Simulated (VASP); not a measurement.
# Which magnetic order does FeGe take?, part 3 of 3

Is FeGe a ferromagnet or an antiferromagnet at this level? The start is a cell from a database of measured crystal structures.

VASP 6.6.1, plane waves and PAW; the level of theory is named at each step.

So far, largest spin moment in the PAW sphere (μB): step 2 (relax in the ferromagnetic state, PBEsol) 1.08; step 4 (magnetic order, start order AFM 1, signs ++--, PBEsol, from moments of both signs) 0.226. The relaxed cell has a = 4.604 Å (conventional setting).

The database entry behind the starting cell differs from later determinations by our own check (about 0.2 % short), so it need not match the best structure at ambient conditions.

## 5. Magnetic order, start order ferri 2, signs +++-

Level of this step: PBEsol, spin-polarised, from moments of both signs; plane waves and PAW (Ge, Fe) (VASP).

INCAR reads:

```
SYSTEM = FeGe
PREC = Normal
ENCUT = 350
EDIFF = 1E-06
NELM = 150
ISMEAR = 0
SIGMA = 0.05
LREAL = .FALSE.
ALGO = Normal
GGA = PS
NBANDS = 38
ISPIN = 2
MAGMOM = 0 0 0 0 3 3 3 -3
LASPH = .TRUE.
LMAXMIX = 4
LORBIT = 11
LWAVE = .FALSE.
LCHARG = .FALSE.
AMIX = 0.2
BMIX = 1E-04
AMIX_MAG = 0.8
BMIX_MAG = 1E-04
```

POSCAR reads:

```
FeGe
1.0
    4.6039692375      0.0000000000      0.0000000000
    0.0000000000      4.6039692375      0.0000000000
    0.0000000000      0.0000000000      4.6039692375
Ge Fe
4 4
Direct
    0.1583243951      0.3416756049      0.6583243951
    0.3416756049      0.6583243951      0.1583243951
    0.6583243951      0.1583243951      0.3416756049
    0.8416756049      0.8416756049      0.8416756049
    0.8638126877      0.6361873123      0.3638126877
    0.6361873123      0.3638126877      0.8638126877
    0.3638126877      0.8638126877      0.6361873123
    0.1361873123      0.1361873123      0.1361873123
```

KPOINTS reads:

```
Automatic mesh
0
Gamma
4 4 4
0 0 0
```

Potentials, in the order of the species: Ge and Fe (PBE family, release 64).

On the command line:

```bash
$ mpirun -np 1 vasp_std
```

The program printed:

```text
[... set-up lines as in an earlier step ...]
 entering main loop
       N       E                     dE             d eps       ncg     rms          rms(c)
DAV:   1     0.288596049410E+03    0.28860E+03   -0.14831E+04  2128   0.101E+03
DAV:   2    -0.396081048724E+02   -0.32820E+03   -0.30842E+03  2128   0.285E+02
DAV:   3    -0.614233444105E+02   -0.21815E+02   -0.20301E+02  2498   0.876E+01
DAV:   4    -0.621043036879E+02   -0.68096E+00   -0.67363E+00  2712   0.152E+01
[...]
DAV:  23    -0.569314164618E+02   -0.11025E-04   -0.63190E-05  2774   0.117E-01    0.215E-02
DAV:  24    -0.569314191785E+02   -0.27167E-05   -0.89876E-06  2116   0.276E-02    0.142E-02
DAV:  25    -0.569314198484E+02   -0.66988E-06   -0.29416E-06  1126   0.176E-02
   1 F= -.56931420E+02 E0= -.56926725E+02  d E =-.938930E-02  mag=     3.9808
```

The job ended after 2.7 min (1 MPI rank of Intel Xeon Platinum 8259CL at 2.50GHz (Skylake/Cascade Lake), shared host; peak memory 0.17 GiB).

From OUTCAR (step 5):

```text
  Total        0.1255523      0.1255523      0.1255523      0.0001577      0.0001577      0.0001577
  in kB        2.0612857      2.0612857      2.0612857      0.0025899      0.0025899      0.0025899
  external PRESSURE =       2.0612857 kB  Pullay stress =       0.0000000 kB

 POSITION                                       TOTAL-FORCE (eV/Angst)
 -----------------------------------------------------------------------------------
      0.72892      1.57306      3.03091        -0.006034      0.006661     -0.006487
      1.57306      3.03091      0.72892         0.006661     -0.006487     -0.006034
      3.03091      0.72892      1.57306        -0.006487     -0.006034      0.006661
      3.87505      3.87505      3.87505         0.005670      0.005670      0.005670
      3.97697      2.92899      1.67498        -0.003897      0.004046     -0.004263
      2.92899      1.67498      3.97697         0.004046     -0.004263     -0.003897
      1.67498      3.97697      2.92899        -0.004263     -0.003897      0.004046
      0.62700      0.62700      0.62700         0.004305      0.004305      0.004305
 -----------------------------------------------------------------------------------
    total drift:                               -0.000037     -0.000037     -0.000037

  FREE ENERGIE OF THE ION-ELECTRON SYSTEM (eV)
  ---------------------------------------------------
  free  energy   TOTEN  =       -56.9314198484 eV

  energy  without entropy=      -56.9220305457  energy(sigma->0) =      -56.92672520

 magnetization (x)
# of ion       s       p       d       tot
------------------------------------------
    1       -0.011  -0.054  -0.004  -0.069
    2       -0.011  -0.054  -0.004  -0.069
    3       -0.011  -0.054  -0.004  -0.069
    4       -0.011  -0.054  -0.004  -0.069
    5       -0.000  -0.003   1.089   1.085
    6       -0.000  -0.003   1.089   1.085
    7       -0.000  -0.003   1.089   1.085
    8       -0.000  -0.003   1.091   1.087
--------------------------------------------------
tot         -0.047  -0.228   4.341   4.066

[... 1 part as in an earlier step ...]

[... 2 further parts left out ...]
[key lines of the parts left out:]
E-fermi :   7.3251
```

The largest moment at the end is 1.09 μB, and the moments of the cell sum to 3.98 μB.

## 6. Comparing the runs

Times are for 1 MPI rank of Intel Xeon Platinum 8259CL at 2.50GHz (Skylake/Cascade Lake), shared host. The series side by side:

```tsv
no.	start order	energy at zero smearing less the lowest (eV)	moment of the cell, from the last line of the log (μB)	time	memory (GiB)
1	fm	0	3.979	80 s	0.17
2	afm 1	0.1492	0	3.8 min	0.2
3	ferri 2	1.18e-6	3.981	2.7 min	0.17
```

## 7. No spin polarisation

This step: PBEsol, no spin polarisation; plane waves and PAW (Ge, Fe) (VASP 6.6.1).

A run without spin shows what magnetism as such gains.

INCAR, as its differences from that of step 5:

```diff
@@ -10,7 +10,4 @@
 GGA = PS
-NBANDS = 38
-ISPIN = 2
-MAGMOM = 0 0 0 0 3 3 3 -3
+NBANDS = 32
 LASPH = .TRUE.
-LMAXMIX = 4
 LORBIT = 11
```

POSCAR is that of step 5.

KPOINTS is that of step 5.

On the command line:

```bash
$ mpirun -np 1 vasp_std
```

The program printed:

```text
[... set-up lines as in an earlier step ...]
 entering main loop
       N       E                     dE             d eps       ncg     rms          rms(c)
DAV:   1     0.290286913356E+03    0.29029E+03   -0.15199E+04   704   0.121E+03
DAV:   2    -0.371210618663E+02   -0.32741E+03   -0.31297E+03   704   0.333E+02
DAV:   3    -0.624769383200E+02   -0.25356E+02   -0.22825E+02   984   0.103E+02
DAV:   4    -0.632987980279E+02   -0.82186E+00   -0.81744E+00   984   0.205E+01
DAV:   5    -0.633155212727E+02   -0.16723E-01   -0.16718E-01   968   0.229E+00    0.264E+01
DAV:   6    -0.580088252044E+02    0.53067E+01   -0.47788E+01  1080   0.744E+01    0.810E+00
DAV:   7    -0.571714301893E+02    0.83740E+00   -0.40852E+00  1072   0.244E+01    0.676E+00
DAV:   8    -0.567983723134E+02    0.37306E+00   -0.10627E+00   856   0.818E+00    0.160E+00
DAV:   9    -0.567933818130E+02    0.49905E-02   -0.55898E-02   904   0.201E+00    0.890E-01
DAV:  10    -0.567805309971E+02    0.12851E-01   -0.14068E-02   808   0.121E+00    0.335E-01
DAV:  11    -0.567792302608E+02    0.13007E-02   -0.36615E-03   912   0.429E-01    0.826E-02
DAV:  12    -0.567792021739E+02    0.28087E-04   -0.40020E-04   912   0.219E-01    0.417E-02
DAV:  13    -0.567792032389E+02   -0.10650E-05   -0.11467E-04   792   0.111E-01    0.177E-02
DAV:  14    -0.567791950317E+02    0.82072E-05   -0.65120E-06   816   0.260E-02    0.774E-03
DAV:  15    -0.567791937386E+02    0.12931E-05   -0.28052E-06   560   0.122E-02    0.203E-03
DAV:  16    -0.567791939280E+02   -0.18936E-06   -0.56561E-07   400   0.890E-03
   1 F= -.56779194E+02 E0= -.56776319E+02  d E =-.575066E-02
```

Elapsed: 34 s, on 1 MPI rank; peak memory 0.14 GiB.

OUTCAR, selected parts (step 7):

```text
   k-points           NKPTS =     11   k-points in BZ     NKDIM =     11   number of bands    NBANDS=     32

   NELECT =      48.0000    total number of electrons

 E-fermi :   7.2568

 k-point     1 :       0.0000    0.0000    0.0000
  band No.  band energies     occupation
    ...
     20       7.0100      2.00000
     21       7.0100      2.00000
     22       7.0100      2.00000
     23       7.1756      1.97838
     24       7.1756      1.97838
     25       7.6762      0.00000
     26       7.6762      0.00000
     27       7.6762      0.00000
     28       9.5417      0.00000
     29       9.5417      0.00000
    ...

  Total       -1.6653093     -1.6653093     -1.6653093      0.0000000     -0.0000000      0.0000000
  in kB      -27.3406136    -27.3406136    -27.3406136      0.0000000     -0.0000000      0.0000000
  external PRESSURE =     -27.3406136 kB  Pullay stress =       0.0000000 kB

 POSITION                                       TOTAL-FORCE (eV/Angst)
 -----------------------------------------------------------------------------------
      0.72892      1.57306      3.03091         0.198450     -0.198450      0.198450
      1.57306      3.03091      0.72892        -0.198450      0.198450      0.198450
      3.03091      0.72892      1.57306         0.198450      0.198450     -0.198450
      3.87505      3.87505      3.87505        -0.198450     -0.198450     -0.198450
      3.97697      2.92899      1.67498         0.075505     -0.075505      0.075505
      2.92899      1.67498      3.97697        -0.075505      0.075505      0.075505
      1.67498      3.97697      2.92899         0.075505      0.075505     -0.075505
      0.62700      0.62700      0.62700        -0.075505     -0.075505     -0.075505
 -----------------------------------------------------------------------------------
    total drift:                               -0.000001     -0.000001     -0.000000

  FREE ENERGIE OF THE ION-ELECTRON SYSTEM (eV)
  ---------------------------------------------------
  free  energy   TOTEN  =       -56.7791939280 eV

  energy  without entropy=      -56.7734432658  energy(sigma->0) =      -56.77631860

[... 8 parts as in an earlier step ...]

[... 8 further parts left out ...]
```

This run has no spin polarisation, although Fe can carry a moment.

Numbers from this step:

| Item | Value |
| --- | --- |
| electronic cycles | 16 |
| free energy (TOTEN) | -56.7792 eV |
| energy at zero smearing | -56.7763 eV |
| Fermi energy | 7.257 eV |
| metallic | no |
| gap on the k-mesh | 0.1044 eV |
| least direct gap on the k-mesh | 0.1122 eV |

Force by atom:

```tsv
atom	x (eV/Å)	y (eV/Å)	z (eV/Å)	size
Ge1	0.198	-0.198	0.198	0.344
Ge2	-0.198	0.198	0.198	0.344
Ge3	0.198	0.198	-0.198	0.344
Ge4	-0.198	-0.198	-0.198	0.344
Fe5	0.076	-0.076	0.076	0.131
Fe6	-0.076	0.076	0.076	0.131
Fe7	0.076	0.076	-0.076	0.131
Fe8	-0.076	-0.076	-0.076	0.131
```

Energy at zero smearing: -56.77632 eV.

## 8. Summary

This step: collinear magnetic orders, PBEsol; plane waves and PAW (VASP 6.6.1).

No new run; the numbers come from the runs before.

Numbers from this step:

- mean moment in the lowest run: 1.085 μB

Orders, by row:

```tsv
order	signs	energy above the lowest (meV/magnetic atom)	total moment (μB)	mean moment on carriers (μB)	gap on the mesh (eV)	signs at the end, of the atoms given a moment
fm	++++	0	3.979	1.085	0	++++
afm 1	++--	37.3	0	0.226	0.0944	++--
ferri 2	+++-	0	3.981	1.085	0	++++
nm		37.6	0	0	0.1044	-
```

## 9. Outcome

```yaml
mean_moment_in_the_lowest_run: 1.08 μB
```

In words: The lowest run started as fm and holds 1.08 μB on average over the atoms that were given a moment; the next state, from afm 1, lies 37.3 meV a magnetic atom higher. The starts fm and ferri 2 ended within 0.5 meV of each other, with moments of like size, so they probably reached one state. It ends with the signs ++++ and a net moment of 3.98 μB a cell: all moments parallel. The starts ferri 2 ended with other signs than typed, or lost moments. The cell was not relaxed for each state; their pressures run from -2.6 to 0.2 GPa, which can move the order. On this k mesh the moments and energy differences of a metal are not converged, and no denser mesh was tried, so the order found is tentative. Only these collinear orders were tried, and their comparison leaves spin-orbit coupling out.

[Lines on the potential files, build, host, timing and source positions are cut from VASP's logs without a mark.]

[Logs are printed without paths, hosts, clocks, repeated set-up lines and the standing remarks that a program may print on its own settings, such as how far it seeks lower states.]

[Hosts, paths, dates, database ids (printed as entryN), source tags and the programs' standing remarks are cut or masked in the printed files.]

[Runs that stopped without an error message from VASP are left out.]

[In band tables of VASP the shares of atoms and orbitals are scaled to a sum of 1 inside the atoms' spheres.]
